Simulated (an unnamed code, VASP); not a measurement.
## Cross-check of Si91Ge23 (amorphous Si0.8Ge0.2) between VASP and the unnamed code

Aim: how closely do two programs agree when they are given the same cell, functional and k mesh? The structure shown is the start of the unnamed-code relaxation below; VASP solves that cell, so the two are compared at the walk's first step.

Program: the unnamed code. Level of theory: plane waves, with VASP 6.6.1 beside it; PBE. Results are calculated unless marked as measured.

**1. Starting point**

The cell holds 114 atoms: 91 Si and 23 Ge. Cell: a = 13.530 Å, b = 13.503 Å, c = 13.428 Å, α = 87.6°, β = 92.0°, γ = 93.8°. As first built, before any earlier steps moved the atoms or strained the cell (in the runner's words): 114 atoms (91 Si, 23 Ge) placed at random at 2.89 g/cm^3, melted at 3500 K for 10 ps at fixed volume with the Tersoff potential (Tersoff, Phys. Rev. B 39, 5566 (1989)). Quenched from 3100 K to 500 K at 50 K/ps and fixed volume, held 5 ps, then minimised at fixed cell.

**2. The unnamed code: relaxation, PBE**

The unnamed code runs on its default PAW (the set named soft_2) files.

The two programs are compared at the cell with which this relaxation starts, whose forces are those of its first step.

Contents of input.yaml:

```yaml
crystal:
  lattice:
    - [13.52067, -0.45023, -0.23492]
    - [-0.45023, 13.49208, 0.28168]
    - [-0.23492, 0.28168, 13.42301]
  atoms:
    - { symbol: Si, position: [0.79797, 0.74366, 0.64621] }
    - { symbol: Si, position: [0.6179, 0.01415, 0.15727] }
    - { symbol: Si, position: [0.85319, 0.85258, 0.7837] }
    - { symbol: Si, position: [0.79159, 0.48166, 0.50779] }
    - { symbol: Si, position: [0.46814, 0.65631, 0.58538] }
    - { symbol: Si, position: [0.27895, 0.3644, 0.18666] }
    - { symbol: Si, position: [0.79049, 0.34048, 0.24149] }
    - { symbol: Si, position: [0.65818, 0.35747, 0.47341] }
    - { symbol: Si, position: [0.08189, 0.71922, 0.6467] }
    - { symbol: Si, position: [0.29018, 0.58062, 0.79741] }
    - { symbol: Si, position: [0.35002, 0.21816, 0.1322] }
    - { symbol: Si, position: [0.28119, 0.7149, 0.04465] }
    - { symbol: Si, position: [0.38976, 0.50597, 0.16867] }
    - { symbol: Si, position: [0.04768, 0.06488, 0.89792] }
    - { symbol: Si, position: [0.93796, 0.12205, 0.30986] }
    - { symbol: Si, position: [0.03101, 0.06461, 0.59645] }
    - { symbol: Si, position: [0.01993, 0.37296, 0.11637] }
    - { symbol: Si, position: [0.76464, 0.64999, 0.89372] }
    - { symbol: Si, position: [0.93023, 0.29425, 0.98132] }
    - { symbol: Si, position: [0.12478, 0.78385, 0.05104] }
    - { symbol: Si, position: [0.07995, 0.50167, 0.4815] }
    - { symbol: Si, position: [0.75337, 0.80118, 0.39086] }
    - { symbol: Si, position: [0.27531, 0.20163, 0.57615] }
    - { symbol: Si, position: [0.06377, 0.33573, 0.43276] }
    - { symbol: Si, position: [0.04635, 0.63739, 0.99199] }
    - { symbol: Si, position: [0.29819, 0.65708, 0.62244] }
    - { symbol: Si, position: [0.92647, 0.84766, 0.41022] }
    - { symbol: Si, position: [0.23073, 0.44353, 0.70668] }
    - { symbol: Si, position: [0.40612, 0.83934, 0.00045] }
    - { symbol: Si, position: [0.1352, 0.29924, 0.75072] }
[... 78 atom lines left out ...]
    - { symbol: Ge, position: [0.7869, 0.51171, 0.01219] }
    - { symbol: Ge, position: [0.89688, 0.29594, 0.52981] }
    - { symbol: Ge, position: [0.50009, 0.70232, 0.25582] }
    - { symbol: Ge, position: [0.9497, 0.53421, 0.11011] }
    - { symbol: Ge, position: [0.93631, 0.08444, 0.7481] }
    - { symbol: Ge, position: [0.55435, 0.11215, 0.59755] }
kpoints:
  mp_grid: { grid: [1, 1, 1] }
hamiltonian:
  xc: pbe
scf:
  occupations: { method: gaussian, width: 0.05 }
output:
  forces: true
  eigenvalues: true
  stress: true
relax:
  f_tol: 0.05
  max_steps: 70
```

Started as:

```bash
> dft run input.yaml --threads 8 --pin off --max-ram 15872MiB --backend cpu --events-out ev --progress --plain --runs-dir out
```

Numbers of over 12 decimals in the logs are rounded to 6 here.

The program printed:

```text
Warning: output.stress: scf.convergence.dr2_threshold = 1e-7 eV (the SCF's general default) is looser than the 1.08e-8 eV advised for a printed stress (1e-10 eV for each atom of the cell: 114, of which 108 are counted). What an SCF threshold leaves in a stress goes as its square root, and in the free energy as the threshold itself, and one threshold admits the most on a small cell: [figures from the program's tests c [...]
Engine: dft, aarch64-unknown-linux-gnu
Pseudopotentials: kind: paw
Pseudopotential: Si, paw, valence charge 4, recommended cutoff 420 eV (normal), Si.paw
Pseudopotential: Ge, paw, valence charge 14, recommended cutoff 420 eV (normal), Ge.paw
Functional definition: PBE
  parameter kappa = 0.804
  parameter beta = 0.066725
  exchange = pbe_x(kappa = kappa, mu = beta*pi^2/3)
  correlation = pbe_c(beta = beta)
Crystal: 114 atoms, lattice volume = 2444.173 Å³
Basis set: ecut = 420 eV, 47795 PW (Γ), exchange–correlation on 192×192×180 points (8 copies of the dense FFT grid, shifted against one another)
Bands: 457, of which v1, the nominal top of the filled ones, is band 343 counted from 1 (342 counted from 0)
Symmetry: 1 space group operations
Space group: P1 (ITA 1), of the structure as read, at distance tolerance 1.3e-4 Å
k-points: 1
Non-local potential: Si, projectors of the file, l = 0: 2, l = 1: 2, l = 2: 2
Non-local potential: Ge, projectors of the file, l = 0: 2, l = 1: 2, l = 2: 3, l = 3: 1
PAW form: soft (Blöchl's): semilocal exchange-correlation on the pseudo side does not see the compensation charge
PAW one-centre angular grid: Si, 110 points (default); XC on 64 Gauss nodes
PAW one-centre angular grid: Ge, 590 points (default); XC on 64 Gauss nodes
Initial density: superposition of atomic densities (neutral atoms: chi_scale 0, normalization atom), corrected by the library's trained network
Initial wavefunctions: pseudopotential atomic-orbital guess
Functional: x = pbe(κ = 0.804, μ = 0.219515), c = pbe(β = 0.066725)
SCF iter   1: F=—  HF=-156614.267756 eV  |F-HF|=—  |Δ(HF+E_count)|=         —  Δρ=3.38e-3  dr2=8.52e-1  ethr=1.77e-3  ⟨swp⟩=6.0  Hψ=1914  notcnv=0  defer=35
preconditioner: auto → Resta (q_TF=auto, 2.208 Å⁻¹)  ε∞=5.6  [insulator: Δε(μ)=0.266 eV  Ē_g=7.495 eV  σ=0.050 eV  W_gap=1.00  n_scr=450 (ndim 8)  ℏωp=16.0 eV  f_vac=0.009  D(μ)=0.04/eV (n_scr^D=0)  ε∞_Penn≈5.6]
SCF iter   2: F=—  HF=-156614.162676 eV  |F-HF|=—  |Δ(HF+E_count)|=   1.05e-1  Δρ=1.83e-3  dr2=1.67e-1  ethr=1.24e-4  ⟨swp⟩=1.0  Hψ=526  notcnv=0  defer=63
SCF iter   3: F=—  HF=-156614.143471 eV  |F-HF|=—  |Δ(HF+E_count)|=   1.92e-2  Δρ=4.84e-4  dr2=7.54e-3  ethr=2.43e-5  ⟨swp⟩=3.0  Hψ=860  notcnv=0  defer=63
SCF iter   4: F=—  HF=-156614.142203 eV  |F-HF|=—  |Δ(HF+E_count)|=   1.27e-3  Δρ=1.93e-4  dr2=1.35e-3  ethr=1.10e-6  ⟨swp⟩=2.0  Hψ=799  notcnv=0  defer=107
SCF iter   5: F=—  HF=-156614.142523 eV  |F-HF|=—  |Δ(HF+E_count)|=   3.19e-4  Δρ=7.67e-5  dr2=2.99e-4  ethr=1.97e-7  ⟨swp⟩=2.0  Hψ=693  notcnv=0  defer=107
SCF iter   6: F=—  HF=-156614.142858 eV  |F-HF|=—  |Δ(HF+E_count)|=   3.35e-4  Δρ=2.31e-5  dr2=3.82e-5  ethr=4.36e-8  ⟨swp⟩=2.0  Hψ=578  notcnv=0  defer=107
SCF iter   7: F=-156614.142921 eV  HF=-156614.142917 eV  |F-HF|=4.23e-6  |Δ(HF+E_count)|=   5.86e-5  Δρ=7.90e-6  dr2=5.31e-6  ethr=5.57e-9  ⟨swp⟩=14.0  Hψ=2177  notcnv=0
SCF 1 converged in 7 iterations: F = -156614.142921 eV  dr2 = 5.31e-6
  greatest PAW one-centre occupation: 0.998 electrons in one spin orbital (limit 2), on the Ge atom at site 109 (counted from 0), in its partial waves of l = 2
relax step   1: F+E_penalty+E_count = -156614.14292102 eV  Δ(F+E_penalty+E_count) = +0.000e0 eV  max|allowed force component| = 1.431e-1 eV/Å  Δτ_max = 0.0000 Å  (7 SCF iters, dr2 threshold 6.25e-5 eV, accepted)
Initial density: handed on by an earlier stage of this run
Initial wavefunctions: those handed on with the density
iter 1 solved again at ethr=4.46e-6 eV; its pass at ethr=3.10e-3 eV (dr2=3.06e-2 eV) is discarded
[...]
- { symbol: Si, position: [0.081243, 0.719257, 0.646211] }
    - { symbol: Si, position: [0.290633, 0.579075, 0.797268] }
    - { symbol: Si, position: [0.349975, 0.219494, 0.131477] }
    - { symbol: Si, position: [0.281196, 0.714981, 0.045066] }
    - { symbol: Si, position: [0.389844, 0.506166, 0.167743] }
    - { symbol: Si, position: [0.047160, 0.065366, 0.897284] }
    - { symbol: Si, position: [0.938637, 0.121879, 0.311137] }
    - { symbol: Si, position: [0.033956, 0.064610, 0.596927] }
    - { symbol: Si, position: [0.019280, 0.373319, 0.115454] }
    - { symbol: Si, position: [0.765052, 0.649465, 0.894133] }
    - { symbol: Si, position: [0.931069, 0.293669, 0.980498] }
    - { symbol: Si, position: [0.125299, 0.783173, 0.049829] }
    - { symbol: Si, position: [0.079809, 0.501912, 0.482011] }
    - { symbol: Si, position: [0.753631, 0.800507, 0.391356] }
    - { symbol: Si, position: [0.275942, 0.202828, 0.576900] }
    - { symbol: Si, position: [0.064817, 0.336443, 0.432867] }
    - { symbol: Si, position: [0.047327, 0.636887, 0.991609] }
    - { symbol: Si, position: [0.299325, 0.656327, 0.621615] }
    - { symbol: Si, position: [0.926179, 0.846678, 0.409846] }
    - { symbol: Si, position: [0.229132, 0.443370, 0.706725] }
    - { symbol: Si, position: [0.404535, 0.839876, -0.000507357] }
    - { symbol: Si, position: [0.134186, 0.299647, 0.751112] }
    - { symbol: Si, position: [0.891905, 0.256413, 0.717762] }
    - { symbol: Si, position: [0.483409, 0.512983, 0.018123] }
[...]
- { symbol: Si, position: [0.509815, 0.773316, 0.886034] }
    - { symbol: Si, position: [0.455918, 0.604207, 0.861438] }
    - { symbol: Si, position: [0.491003, 0.372255, 0.708264] }
    - { symbol: Si, position: [0.603782, 0.023648, 0.762370] }
    - { symbol: Si, position: [0.141759, 0.948616, 0.679971] }
    - { symbol: Si, position: [0.195140, 0.177420, 0.861221] }
    - { symbol: Si, position: [0.341763, 0.438707, 0.446194] }
    - { symbol: Si, position: [0.643108, 0.152877, 0.871189] }
    - { symbol: Ge, position: [0.507747, 0.876952, 0.294189] }
    - { symbol: Ge, position: [0.537157, 0.429364, 0.234939] }
    - { symbol: Ge, position: [0.617115, 0.286155, 0.633834] }
    - { symbol: Ge, position: [0.534464, 0.614764, 0.424025] }
    - { symbol: Ge, position: [0.143630, 0.986639, 0.206482] }
    - { symbol: Ge, position: [0.709420, 0.867112, 0.223476] }
    - { symbol: Ge, position: [0.297966, 0.155127, 0.408951] }
    - { symbol: Ge, position: [0.440298, 0.922882, 0.451681] }
    - { symbol: Ge, position: [0.113953, 0.800675, 0.223656] }
    - { symbol: Ge, position: [0.300356, 0.038112, 0.106050] }
    - { symbol: Ge, position: [0.817207, 0.140128, 0.441043] }
    - { symbol: Ge, position: [0.709343, 0.598217, 0.731119] }
    - { symbol: Ge, position: [0.942167, 0.662370, 0.847770] }
    - { symbol: Ge, position: [0.297733, 0.963368, 0.923711] }
    - { symbol: Ge, position: [0.693136, 0.854354, 0.544658] }
    - { symbol: Ge, position: [0.232765, 0.321816, 0.356620] }
    - { symbol: Ge, position: [0.486887, 0.246409, 0.858030] }
    - { symbol: Ge, position: [0.786340, 0.511332, 0.012453] }
    - { symbol: Ge, position: [0.898509, 0.294810, 0.529831] }
    - { symbol: Ge, position: [0.500304, 0.702566, 0.255513] }
    - { symbol: Ge, position: [0.949556, 0.534491, 0.109325] }
    - { symbol: Ge, position: [0.937172, 0.085115, 0.746563] }
    - { symbol: Ge, position: [0.554875, 0.112910, 0.597660] }
```

Elapsed: 65 s, on 8 threads of Arm Neoverse V1, shared host; peak memory 3.3 GiB.

**3. VASP: single point, PBE, start cell, pair 1**

The same cell, functional, mesh and smearing now go to VASP, with its own data sets.

Lines of VASP's logs that name or quote its potential files are left out.

Contents of INCAR:

```
SYSTEM = Si91Ge23
PREC = Accurate
ENCUT = 410
EDIFF = 1E-06
NELM = 120
ISMEAR = 0
SIGMA = 0.05
LREAL = Auto
ALGO = Normal
GGA = PE
NBANDS = 432
LORBIT = 11
LWAVE = .FALSE.
LCHARG = .FALSE.
ISIF = 2
LASPH = .TRUE.
GGA_COMPAT = .FALSE.
EFERMI = MIDGAP
NCORE = 4
```

Contents of POSCAR:

```
Si91Ge23
1.0
   13.5206700000     -0.4502300000     -0.2349200000
   -0.4502300000     13.4920800000      0.2816800000
   -0.2349200000      0.2816800000     13.4230100000
Si Ge
91 23
Direct
    0.7979727790      0.7436619716      0.6462101318
    0.6178996070      0.0141487745      0.1572725900
    0.8531872523      0.8525800808      0.7836972476
    0.7915914708      0.4816576526      0.5077912734
    0.4681431114      0.6563095745      0.5853833752
    0.2789517673      0.3643999335      0.1866635856
    0.7904877873      0.3404796735      0.2414879432
    0.6581816479      0.3574676496      0.4734130828
    0.0818922512      0.7192225488      0.6466990280
    0.2901807734      0.5806172280      0.7974084059
    0.3500180403      0.2181614340      0.1321964690
    0.2811887672      0.7149024944      0.0446534071
    0.3897607125      0.5059687886      0.1686686740
    0.0476788535      0.0648780302      0.8979227366
    0.9379596835      0.1220505632      0.3098609244
    0.0310124399      0.0646122793      0.5964523200
    0.0199291048      0.3729590818      0.1163693263
    0.7646365322      0.6499901198      0.8937219891
    0.9302283067      0.2942466203      0.9813183366
    0.1247796458      0.7838526337      0.0510405360
    0.0799502227      0.5016696633      0.4814994249
    0.7533677033      0.8011805126      0.3908590260
    0.2753064530      0.2016265103      0.5761510151
    0.0637704876      0.3357311972      0.4327577942
    0.0463520382      0.6373921770      0.9919867744
    0.2981925588      0.6570836652      0.6224434064
    0.9264710959      0.8476583670      0.4102193309
    0.2307284396      0.4435285967      0.7066797678
    0.4061190532      0.8393382917      0.0004530041
    0.1351995167      0.2992427450      0.7507235988
[... 78 atom lines left out ...]
    0.7869026811      0.5117115853      0.0121895356
    0.8968789620      0.2959414088      0.5298091881
    0.5000864299      0.7023227736      0.2558181827
    0.9497002398      0.5342072775      0.1101115230
    0.9363115929      0.0844369685      0.7481015148
    0.5543490837      0.1121521920      0.5975512689
```

Contents of KPOINTS:

```
Automatic mesh
0
Gamma
1 1 1
0 0 0
```

PAW data sets: Si and Ge_d (PBE family, release 64).

Started as:

```bash
> mpirun -np 16 vasp_gam
```

The program printed:

```text
[banner, memory and clock lines left out]
running   16 mpi-ranks, on    1 nodes
[...]
LDA part: xc-table for (Slater+PW92), standard interpolation
 POSCAR, INCAR and KPOINTS ok, starting setup
[...]
entering main loop
       N       E                     dE             d eps       ncg     rms          rms(c)
DAV:   1     0.109533373601E+05    0.10953E+05   -0.21217E+05  1000   0.242E+03
DAV:   2     0.184499544714E+04   -0.91083E+04   -0.87935E+04   864   0.657E+02
DAV:   3    -0.270637758317E+03   -0.21156E+04   -0.19646E+04  1016   0.215E+02
DAV:   4    -0.561684799980E+03   -0.29105E+03   -0.27610E+03  1096   0.820E+01
[...]
DAV:  16    -0.568339689582E+03   -0.13888E-04   -0.22829E-05   952   0.114E-02    0.384E-03
DAV:  17    -0.568339692608E+03   -0.30259E-05   -0.28765E-06   872   0.832E-03    0.225E-03
DAV:  18    -0.568339693369E+03   -0.76112E-06   -0.11894E-06   680   0.256E-03
   1 F= -.56833969E+03 E0= -.56833961E+03  d E =-.170909E-03
```

Parts of OUTCAR (step 3):

```text
  FREE ENERGIE OF THE ION-ELECTRON SYSTEM (eV)
  ---------------------------------------------------
  free  energy   TOTEN  =      -568.3396933693 eV

  energy  without entropy=     -568.3395224600  energy(sigma->0) =     -568.33960791
```

The run ends at a pressure of -2.30 GPa, with forces up to 0.17 eV/Å.

**4. Comparison**

Known differences besides the potentials themselves: the cutoff is 420 eV in the unnamed code and 410 eV in VASP (PREC = Accurate, projectors in real space). Total energies have different zeros and are not compared.

Forces on 9 of the 114 atoms, those with the largest forces and the largest differences (eV/Å; atoms numbered as in POSCAR):

| atom | unnamed code x, y, z | VASP x, y, z |
| --- | --- | --- |
| Si11 | -0.037, 0.143, -0.071 | -0.039, 0.149, -0.074 |
| Si27 | -0.074, -0.122, -0.041 | -0.075, -0.123, -0.042 |
| Si49 | 0.087, -0.040, 0.099 | 0.090, -0.039, 0.103 |
| Si56 | -0.078, 0.014, 0.127 | -0.086, 0.014, 0.131 |
| Si70 | 0.025, 0.098, 0.001 | 0.026, 0.106, 0.002 |
| Si74 | -0.003, 0.107, -0.096 | -0.001, 0.108, -0.102 |
| Si80 | -0.069, -0.066, -0.122 | -0.072, -0.065, -0.125 |
| Ge98 | -0.028, 0.012, 0.130 | -0.025, 0.007, 0.132 |
| Ge102 | -0.043, 0.096, -0.035 | -0.051, 0.095, -0.040 |

The forces differ by 2.6 meV/Å r.m.s., which is 5.1 % of the r.m.s. force of 0.050 eV/Å (both taken over all components).

**5. The unnamed code: relaxation, PBE**

The two programs are compared at the cell with which this relaxation starts, whose forces are those of its first step. The cell compared in this pair holds 2515.36 Å³, against 2444.17 Å³ for the pair before.

The structure compared here is the start of the unnamed-code relaxation; VASP solves that cell, so the two are compared at the walk's first step.

Changes to input.yaml since step 2:

```diff
@@ -2,5 +2,5 @@
   lattice:
-    - [13.52067, -0.45023, -0.23492]
-    - [-0.45023, 13.49208, 0.28168]
-    - [-0.23492, 0.28168, 13.42301]
+    - [13.65069, -0.45456, -0.23718]
+    - [-0.45456, 13.62182, 0.28439]
+    - [-0.23718, 0.28439, 13.55208]
   atoms:
```

Started as:

```bash
> dft run input.yaml --threads 8 --pin off --max-ram 15872MiB --backend cpu --events-out ev --progress --plain --runs-dir out
```

The program printed:

```text
[...]
Crystal: 114 atoms, lattice volume = 2515.363 Å³
Basis set: ecut = 420 eV, 49191 PW (Γ), exchange–correlation on 192×192×192 points (8 copies of the dense FFT grid, shifted against one another)
Bands: 457, of which v1, the nominal top of the filled ones, is band 343 counted from 1 (342 counted from 0)
Symmetry: 1 space group operations
[...]
k-points: 1
[...]
- { symbol: Ge, position: [0.616814, 0.287503, 0.633532] }
    - { symbol: Ge, position: [0.535686, 0.615199, 0.423677] }
    - { symbol: Ge, position: [0.143240, 0.986150, 0.207343] }
    - { symbol: Ge, position: [0.707618, 0.865257, 0.224560] }
    - { symbol: Ge, position: [0.297555, 0.154108, 0.411172] }
    - { symbol: Ge, position: [0.439843, 0.921620, 0.449947] }
[...]
- { symbol: Ge, position: [0.500453, 0.702582, 0.255264] }
    - { symbol: Ge, position: [0.949642, 0.534569, 0.108899] }
    - { symbol: Ge, position: [0.938199, 0.085389, 0.745029] }
    - { symbol: Ge, position: [0.554980, 0.114256, 0.598105] }
```

The job ended after 87 s (8 threads of Arm Neoverse V1, shared host; peak memory 3.4 GiB).

**6. VASP: single point, PBE, start cell, pair 2**

The same cell, functional, mesh and smearing now go to VASP, with its own data sets.

INCAR is that of step 3.

Contents of POSCAR:

```
Si91Ge23
1.0
   13.6506900000     -0.4545600000     -0.2371800000
   -0.4545600000     13.6218200000      0.2843900000
   -0.2371800000      0.2843900000     13.5520800000
Si Ge
91 23
Direct
    0.7979675314      0.7436633900      0.6462086637
    0.6178979310      0.0141497838      0.1572695095
    0.8531895338      0.8525768774      0.7837022181
    0.7915923164      0.4816622640      0.5077869917
    0.4681427627      0.6563090241      0.5853777706
    0.2789466604      0.3644016597      0.1866597881
    0.7904907622      0.3404793790      0.2414876291
    0.6581771868      0.3574668341      0.4734067739
    0.0818869146      0.7192216975      0.6466964835
    0.2901800487      0.5806219743      0.7974127824
    0.3500204709      0.2181580096      0.1321993302
    0.2811912151      0.7148986429      0.0446487113
    0.3897603866      0.5059677019      0.1686716145
    0.0476797197      0.0648822542      0.8979180179
    0.9379578298      0.1220495400      0.3098605653
    0.0310119672      0.0646074805      0.5964532158
    0.0199281083      0.3729577942      0.1163704082
    0.7646376408      0.6499871364      0.8937230974
    0.9302317859      0.2942534914      0.9813216587
    0.1247785632      0.7838530067      0.0510382925
    0.0799475347      0.5016662875      0.4814975325
    0.7533675496      0.8011774263      0.3908578511
    0.2753124954      0.2016319561      0.5761518900
    0.0637734093      0.3357271768      0.4327637031
    0.0463503050      0.6373933158      0.9919897964
    0.2981909906      0.6570803285      0.6224400878
    0.9264666456      0.8476599597      0.4102228841
    0.2307298878      0.4435316099      0.7066803443
    0.4061215132      0.8393429146      0.0004518250
    0.1352003449      0.2992374276      0.7507236296
[... 78 atom lines left out ...]
    0.7868975445      0.5117102706      0.0121908280
    0.8968764480      0.2959377545      0.5298123549
    0.5000935127      0.7023195243      0.2558189983
    0.9496989126      0.5342076766      0.1101104972
    0.9363130576      0.0844422605      0.7481036266
    0.5543533167      0.1121471805      0.5975531419
```

KPOINTS is that of step 3.

Started as:

```bash
> mpirun -np 16 vasp_gam
```

The program printed:

```text
[... set-up lines as in an earlier step ...]
 entering main loop
       N       E                     dE             d eps       ncg     rms          rms(c)
DAV:   1     0.107370330556E+05    0.10737E+05   -0.21231E+05  1008   0.238E+03
DAV:   2     0.179617523101E+04   -0.89409E+04   -0.86353E+04   864   0.644E+02
DAV:   3    -0.270593627490E+03   -0.20668E+04   -0.19213E+04  1008   0.213E+02
DAV:   4    -0.559822810688E+03   -0.28923E+03   -0.27516E+03  1104   0.818E+01
[...]
DAV:  16    -0.566949530882E+03   -0.14649E-04   -0.24516E-05   936   0.117E-02    0.375E-03
DAV:  17    -0.566949533828E+03   -0.29459E-05   -0.29542E-06   896   0.706E-03    0.206E-03
DAV:  18    -0.566949534615E+03   -0.78749E-06   -0.12520E-06   640   0.312E-03
   1 F= -.56694953E+03 E0= -.56694942E+03  d E =-.234147E-03
```

Hardware: 16 MPI ranks of AMD EPYC 7R43 (Zen 3), shared host.

Parts of OUTCAR (step 6):

```text
  FREE ENERGIE OF THE ION-ELECTRON SYSTEM (eV)
  ---------------------------------------------------
  free  energy   TOTEN  =      -566.9495346155 eV

  energy  without entropy=     -566.9493004682  energy(sigma->0) =     -566.94941754
```

The run ends at a pressure of -4.10 GPa, with forces up to 0.32 eV/Å.

(Continued in part 2 of 2.)

[Lines on the potential files, build, host, timing and source positions are cut from VASP's logs without a mark.]

[Logs are printed without paths, hosts, clocks, repeated set-up lines and the standing remarks that a program may print on its own settings, such as how far it seeks lower states.]

[Hosts, paths, dates, database ids (printed as entryN), source tags and the programs' standing remarks are cut or masked in the printed files.]

[VASP runs that did not converge can be left out without a line of their own.]
